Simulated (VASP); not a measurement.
Wanted: the native input for a VASP 6.6.1 run.

| Item | Value |
| --- | --- |
| Task | single point |
| Functional | PBE |
| Potentials or basis | VASP PAW PBE potentials, release 64 (Sn_d, Hf_pv) |
| Cutoff | 520 eV |
| k mesh | 3 × 3 × 3 |
| Occupations | methfessel-paxton, width 0.15 eV |
| Spin | no spin polarisation |
| Dipole correction | no |
| Further INCAR settings | ALGO = Fast; EDIFF = 1e-06; NBANDS = 52 |

The structure of Hf3Sn4 (a cell with a defect) lies in POSCAR:

```
Hf3Sn4
1.0
    5.6759130000      0.0000000000      0.0000000000
    0.0000000000      5.6759130000      0.0000000000
    0.0000000000      0.0000000000      5.6759130000
Sn Hf
4 3
Direct
    0.8361209906      0.8117242107      0.8606092095
    0.6900144523      0.1384175550      0.3333675129
    0.3631313588      0.6656826840      0.1874600615
    0.1245776671      0.3769213869      0.6221554136
    0.3456013156      0.8813101963      0.6767531497
    0.6201867435      0.3224351747      0.8428427286
    1.1792199775      1.1561894976      0.1177572665
```

The input as run:

INCAR

```
SYSTEM = Hf3Sn4
ALGO = Fast ; EDIFF = 1E-6
ENCUT = 520 ; GGA = PE
ISIF = 2 ; ISMEAR = 1
LASPH = .TRUE. ; LCHARG = .TRUE.
LELF = .TRUE. ; LREAL = .FALSE.
LVHAR = .TRUE. ; LWAVE = .FALSE.
NBANDS = 52 ; NELM = 100
PREC = Accurate ; SIGMA = 0.15
```

KPOINTS

```
k-points
0
G
  3 3 3
  0 0 0
```

Potentials or basis: VASP PAW PBE potentials, release 64 (Sn_d, Hf_pv).

Run with:

```console
$ cat potpaw_PBE.64/Sn_d/POTCAR potpaw_PBE.64/Hf_pv/POTCAR > POTCAR
$ mpirun -np 1 vasp_std > vasp.out
```

Results of the run:

| Property | Result |
| --- | --- |
| Pressure | -3.3 GPa |
| Largest force | 0.020 eV/Å |
| Band gap on the k mesh | none (metal or under the smearing width) |

Caveat: the k mesh is coarse (spacing up to 0.37 Å⁻¹), so the values aren't converged.

Run time: 2.2 min on 1 thread of Intel(R) Xeon(R) Platinum 8488C (Sapphire Rapids), on a shared host, peak memory 0.31 GiB.
